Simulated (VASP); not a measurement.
# RuRh (P-6m2) in VASP: single point with PBEsol

Aim: the single point of RuRh with PBEsol.

All numbers are computed with VASP 6.6.1; they aren't measurements. Logs are shortened: lines on timing, memory, paths and dates and some standing lists are left out, and cuts for length are marked.

## 1. The undisturbed crystal

The structure is hexagonal, space group P-6m2 (No. 187). Conventional cell: a = 2.722 Å, b = 2.722 Å, c = 4.333 Å, α = 90.00°, β = 90.00°, γ = 120.00°. Around Ru (site symmetry -6m2) lie 6 Rh at 2.68 Å and 6 Ru at 2.72 Å. Rh (site symmetry -6m2) is surrounded by 6 Ru at 2.68 Å and 6 Rh at 2.72 Å.

The cell comes from a database or a generator and needn't be the stable form of this composition.

## 2. Single point, PBEsol

INCAR reads:

```
PREC     = Accurate       # precision mode
ENCUT    = 520            # plane-wave cutoff, eV
EDIFF    = 1E-7           # SCF threshold, eV
ISMEAR   = 0              # smearing method
SIGMA    = 0.1            # smearing width, eV
LREAL    = False          # projectors in reciprocal space
LASPH    = True           # aspherical terms in the spheres
NELM     = 100            # most SCF steps
ALGO     = Fast           # electronic algorithm
ISIF     = 2              # what is computed and relaxed
LWAVE    = False          # write WAVECAR
LCHARG   = False          # write CHGCAR
GGA      = PS             # functional
NBANDS   = 22             # bands
```

KPOINTS reads:

```
Automatic mesh
0
Gamma
  18 18 10
```

POSCAR reads:

```
RuRh
1.0
    2.7218166967      0.0000000000      0.0000000000
   -1.3609083484      2.3571624037      0.0000000000
    0.0000000000      0.0000000000      4.3327191956
Ru Rh
1 1
Direct
    0.0000000000      0.0000000000      0.5000000000
    0.6666666667      0.3333333333      0.0000000000
```

Potentials or basis: VASP PAW PBE potentials, release 64 (Ru_pv, Rh_pv).

Command:

```sh
cat potpaw_PBE.64/Ru_pv/POTCAR potpaw_PBE.64/Rh_pv/POTCAR > POTCAR
mpirun -np 1 vasp_std > vasp.out
```

OUTCAR:

```text
PREC = Accurate
   ENCUT = 520
   EDIFF = 1E-7
   ISMEAR = 0
   LREAL = False
   LASPH = True
   NELM = 100
   ISIF = 2
   GGA = PS

 ion  position               nearest neighbor table
   1  0.000  0.000  0.500-   2 2.68   2 2.68   2 2.68   2 2.68   2 2.68   2 2.68
   2  0.667  0.333  0.000-   1 2.68   1 2.68   1 2.68   1 2.68   1 2.68   1 2.68

  LATTYP: Found a hexagonal cell.
 ALAT       =     2.7218166967
 C/A-ratio  =     1.5918482684

  Lattice vectors:

 A1 = (   2.7218166967,   0.0000000000,   0.0000000000)
 A2 = (  -1.3609083484,   2.3571624037,   0.0000000000)
 A3 = (   0.0000000000,   0.0000000000,   4.3327191956)

Analysis of symmetry for initial positions (statically):
=====================================================================
 Subroutine PRICEL returns:
 Original cell was already a primitive cell.

 Routine SETGRP: Setting up the symmetry group for a
 hexagonal supercell.

 Subroutine GETGRP returns: Found 12 space group operations
 (whereof 12 operations were pure point group operations)
 out of a pool of 24 trial point group operations.

The static configuration has the point symmetry D_3h.

Analysis of symmetry for dynamics (positions and initial velocities):
=====================================================================
 Subroutine PRICEL returns:
 Original cell was already a primitive cell.

 Routine SETGRP: Setting up the symmetry group for a
 hexagonal supercell.

 Subroutine GETGRP returns: Found 12 space group operations
 (whereof 12 operations were pure point group operations)
 out of a pool of 24 trial point group operations.

The dynamic configuration has the point symmetry D_3h.

 Subroutine INISYM returns: Found 12 space group operations
 (whereof 12 operations are pure point group operations),
 and found     1 'primitive' translations

----------------------------------------------------------------------------------------

                                     Primitive cell

  volume of cell :      27.7977

  direct lattice vectors                    reciprocal lattice vectors
     2.721816697  0.000000000  0.000000000     0.367401670  0.212119453  0.000000000
    -1.360908348  2.357162404  0.000000000     0.000000000  0.424238906  0.000000000
     0.000000000  0.000000000  4.332719196     0.000000000  0.000000000  0.230801941

  length of vectors
     2.721816697  2.721816697  4.332719196     0.424238906  0.424238906  0.230801941

  position of ions in fractional coordinates (direct lattice)
     0.000000000  0.000000000  0.500000000
     0.666666667  0.333333333  0.000000000

  ion indices of the primitive-cell ions
   primitive index   ion index
                 1           1
                 2           2

----------------------------------------------------------------------------------------

 KPOINTS: Automatic mesh

Automatic generation of k-mesh.
 Grid dimensions read from file:
 generate k-points for:   18   18   10

 Generating k-lattice:

  Cartesian coordinates                     Fractional coordinates (reciprocal lattice)
     0.020411204  0.011784414  0.000000000     0.055555556  0.000000000  0.000000000
     0.000000000  0.023568828  0.000000000     0.000000000  0.055555556  0.000000000
     0.000000000  0.000000000  0.023080194     0.000000000  0.000000000  0.100000000

  Length of vectors
     0.023568828  0.023568828  0.023080194

  Shift w.r.t. Gamma in fractional coordinates (k-lattice)
     0.000000000  0.000000000  0.000000000

 Subroutine IBZKPT returns following result:
 ===========================================

 Found    222 irreducible k-points:

 Following reciprocal coordinates:
            Coordinates               Weight
  0.000000  0.000000  0.000000      1.000000
  0.055556 -0.000000  0.000000      6.000000
  0.111111 -0.000000  0.000000      6.000000
  0.166667  0.000000  0.000000      6.000000
  0.222222  0.000000  0.000000      6.000000
  0.277778  0.000000  0.000000      6.000000
[... 16 lines left out ...]
  0.333333  0.111111  0.000000     12.000000
  0.388889  0.111111  0.000000     12.000000
 [... further k-points ...]
   k-points           NKPTS =    222   k-points in BZ     NKDIM =    222   number of bands    NBANDS=     22
   number of dos      NEDOS =    301   number of ions     NIONS =      2
   total plane-waves  NPLWV =  12800
   dimension x,y,z NGX =    20 NGY =   20 NGZ =   32
   dimension x,y,z NGXF=    40 NGYF=   40 NGZF=   64
   ions per type =               1   1
   NGX,Y,Z   is equivalent  to a cutoff of  12.22, 12.22, 12.28 a.u.
   NGXF,Y,Z  is equivalent  to a cutoff of  24.43, 24.43, 24.56 a.u.
 SYSTEM =  unknown system
   PREC   = accura    normal or accurate (medium, high low for compatibility)
   ISTART =      0    job   : 0-new  1-cont  2-samecut
   ICHARG =      2    charge: 1-file 2-atom 10-const
   ISPIN  =      1    spin polarized calculation?
   LNONCOLLINEAR =      F non collinear calculations
   LSORBIT =      F    spin-orbit coupling
   LASPH  =      T    aspherical Exc in radial PAW
   ENCUT  =  520.0 eV  38.22 Ry    6.18 a.u.   5.06  5.06  8.06*2*pi/ulx,y,z
   NELM   =    100;   NELMIN=  2; NELMDL= -5     # of ELM steps
   EDIFF  = 0.1E-06   stopping-criterion for ELM
   LREAL  =      F    real-space projection
   EDIFFG = 0.1E-05   stopping-criterion for IOM
   NSW    =      0    number of steps for IOM
   IBRION =     -1    ionic relax: 0-MD 1-quasi-New 2-CG
   NFREE  =      0    steps in history (QN), initial steepest desc. (CG)
   ISIF   =      2    stress and relaxation
   ISYM   =      2    0-nonsym 1-usesym 2-fastsym
   POTIM  = 0.5000    time-step for ionic-motion
   TEBEG  =    0.0;   TEEND  =   0.0 temperature during run
   PSTRESS=    0.0 pullay stress
   NELECT =      29.0000    total number of electrons
   NUPDOWN=      -1.0000    fix difference up-down
   EMIN   =  10.00;   EMAX   =-10.00  energy-range for DOS
   EFERMI =   0.00;   METHOD = LEGACY
   ISMEAR =     0;   SIGMA  =   0.10  broadening in eV -4-tet -1-fermi 0-gaus
   EFERMI_NEDOS =   21; number of points for ismear=-14 and -15
   IALGO  =     68    algorithm
   IMIX   =      4    mixing-type and parameters
     AMIX     =   0.40;   BMIX     =  1.00
     AMIX_MAG =   1.60;   BMIX_MAG =  1.00
  volume/ion in A,a.u.               =      13.90        93.79
  Fermi-wavevector in a.u.,A,eV,Ry     =   1.660369  3.137642 37.508868  2.756824
  Thomas-Fermi vector in A             =   2.747617
   LORBIT       =      0    0 simple, 1 ext, 2 COOP (PROOUT), +10 PAW based schemes
   GGA     = PS    functional components
   LHFCALC =     F    Hartree Fock is set to
   AEXX    =    0.0000 exact exchange contribution
   IVDW    =     0    specifies the selected vdW correction
   LEPSILON=     F    determine dielectric tensor
   LRPA    =     F    only Hartree local field effects (RPA)
 non-spin polarized calculation
 RMM-DIIS sequential band-by-band and
 Gauss-broadening in eV      SIGMA  =   0.10
  energy-cutoff  :      520.00
  volume of cell :       27.80
 maximum number of plane-waves:       768
   NGX = 11   NGY = 11   NGZ = 17

 number of electron      29.0000005 magnetization

 Free energy of the ion-electron system (eV)
  ---------------------------------------------------
  ext. energy  EPLUGINS =         0.00000000
  ---------------------------------------------------
  free energy    TOTEN  =       -18.23099176 eV

  energy without entropy =      -18.22052887  energy(sigma->0) =      -18.22576032

 E-fermi :  12.0850     XC(G=0): -14.1443

 val. band max:       12.0755426310   @ k =   0.2778   0.0000   0.5000
 cond. band min:      12.0852813493   @ k =   0.4444   0.0000   0.5000
 fundamental gap:      0.0097387183
 Fermi energy:        12.0850127320

 k-point     1 :       0.0000    0.0000    0.0000
  band No.  band energies     occupation
      1     -34.9322      2.00000
      2     -34.5100      2.00000
      3     -34.5100      2.00000
      4     -30.9894      2.00000
      5     -30.5801      2.00000
      6     -30.5801      2.00000
[... 14 lines left out ...]
     21      27.2640      0.00000
     22      29.7851      0.00000

 k-point     2 :       0.0556   -0.0000    0.0000
  band No.  band energies     occupation
      1     -34.9290      2.00000
      2     -34.5253      2.00000
      3     -34.5137      2.00000
      4     -30.9880      2.00000
      5     -30.6019      2.00000
      6     -30.5851      2.00000
[... 14 lines left out ...]
     21      27.4336      0.00000
     22      29.9093      0.00000

 k-point     3 :       0.1111   -0.0000    0.0000
  band No.  band energies     occupation
      1     -34.9197      2.00000
      2     -34.5693      2.00000
      3     -34.5243      2.00000
      4     -30.9840      2.00000
      5     -30.6642      2.00000
      6     -30.5996      2.00000
[... 14 lines left out ...]
     21      27.8202      0.00000
     22      30.2450      0.00000

 k-point     4 :       0.1667    0.0000    0.0000
  band No.  band energies     occupation
      1     -34.9055      2.00000
      2     -34.6364      2.00000
      3     -34.5406      2.00000
      4     -30.9777      2.00000
      5     -30.7589      2.00000
      6     -30.6215      2.00000
[... 14 lines left out ...]
     21      27.7488      0.00000
     22      30.3941      0.00000

 k-point     5 :       0.2222    0.0000    0.0000
  band No.  band energies     occupation
      1     -34.8880      2.00000
      2     -34.7180      2.00000
      3     -34.5606      2.00000
      4     -30.9700      2.00000
      5     -30.8737      2.00000
      6     -30.6484      2.00000
[... 417 lines left out ...]
 k-point    22 :       0.2778    0.1111    0.0000
  band No.  band energies     occupation
      1     -34.8825      2.00000
      2     -34.8472      2.00000
      3     -34.6308      2.00000
      4     -31.1030      2.00000
      5     -30.9520      2.00000
      6     -30.7449      2.00000
[... 14 lines left out ...]
     21      22.7338      0.00000
     22      25.3071      0.00000

 k-point    23 :       0.3333    0.1111    0.0000
  band No.  band energies     occupation
      1     -34.9386      2.00000
      2     -34.8337      2.00000
      3     -34.6511      2.00000
      4     -31.1809      2.00000
      5     -30.9460      2.00000
      6     -30.7725      2.00000
[... 14 lines left out ...]
     21      22.3282      0.00000
     22      24.3606      0.00000

 k-point    24 :       0.3889    0.1111    0.0000
  band No.  band energies     occupation
      1     -34.9750      2.00000
      2     -34.8249      2.00000
      3     -34.6643      2.00000
      4     -31.2313      2.00000
      5     -30.9421      2.00000
      6     -30.7905      2.00000
[... 14 lines left out ...]
     21      23.2549      0.00000
     22      23.6922      0.00000

 [... further k-points ...]
[... 5 lines left out ...]
  --------------------------------------------------------------------------------------
  -------------------------------------------------------------------------------------
  Total       -1.8299849     -1.8299849     -1.8869448      0.0000000      0.0000000      0.0000000
  in kB     -105.4749108   -105.4749108   -108.7579117      0.0000000      0.0000000      0.0000000
  external PRESSURE =    -106.5692444 kB  Pullay stress =       0.0000000 kB

 VOLUME and BASIS-vectors are now :
 -----------------------------------------------------------------------------
  energy-cutoff  :      520.00
  volume of cell :       27.80
      direct lattice vectors                 reciprocal lattice vectors
     2.721816697  0.000000000  0.000000000     0.367401670  0.212119453  0.000000000
    -1.360908348  2.357162404  0.000000000     0.000000000  0.424238906  0.000000000
     0.000000000  0.000000000  4.332719196     0.000000000  0.000000000  0.230801941

 POSITION                                       TOTAL-FORCE (eV/Angst)
 -----------------------------------------------------------------------------------
      0.00000      0.00000      2.16636        -0.000000      0.000000      0.000000
      1.36091      0.78572      0.00000         0.000000     -0.000000      0.000000
 -----------------------------------------------------------------------------------
    total drift:                                0.000000     -0.000000      0.000000

  FREE ENERGIE OF THE ION-ELECTRON SYSTEM (eV)
  ---------------------------------------------------
  free  energy   TOTEN  =       -18.2309917606 eV

  energy  without entropy=      -18.2205288716  energy(sigma->0) =      -18.22576032
```

It took 50 s on 1 thread of Intel Xeon 6975P-C (Granite Rapids), shared host; peak memory 0.24 GiB.

Results:

* Free energy: -18.2310 eV
* Pressure: -10.7 GPa
* Band gap on the k mesh: none (metal or under the smearing width)

Stress tensor (GPa, compression positive):
```
-10.55   0.00   0.00
  0.00 -10.55   0.00
  0.00   0.00 -10.88
```

Levels at points of the mesh, in eV from the Fermi level:
| k point | band 10 | band 11 | band 12 | band 13 | band 14 | band 15 | band 16 | band 17 | band 18 | band 19 |
| --- | --- | --- | --- | --- | --- | --- | --- | --- | --- | --- |
| (0.00, 0.00, 0.00) | -3.00 | -2.82 | -2.15 | -2.15 | -1.88 | -1.88 | 0.59 | 0.59 | 0.85 | 9.18 |
| (0.50, 0.00, 0.00) | -3.30 | -2.47 | -2.22 | -1.90 | 0.34 | 1.14 | 1.55 | 3.25 | 5.40 | 10.20 |
| (0.00, 0.00, 0.50) | -3.22 | -3.22 | -2.88 | -2.88 | -2.85 | -0.39 | -0.39 | 0.26 | 0.26 | 10.22 |
| (0.50, 0.00, 0.50) | -4.58 | -1.88 | -1.12 | -0.35 | 0.17 | 0.43 | 1.55 | 2.64 | 2.94 | 9.32 |

Caveat: the PAW data sets were made with another functional, which shifts forces and pressure a little.
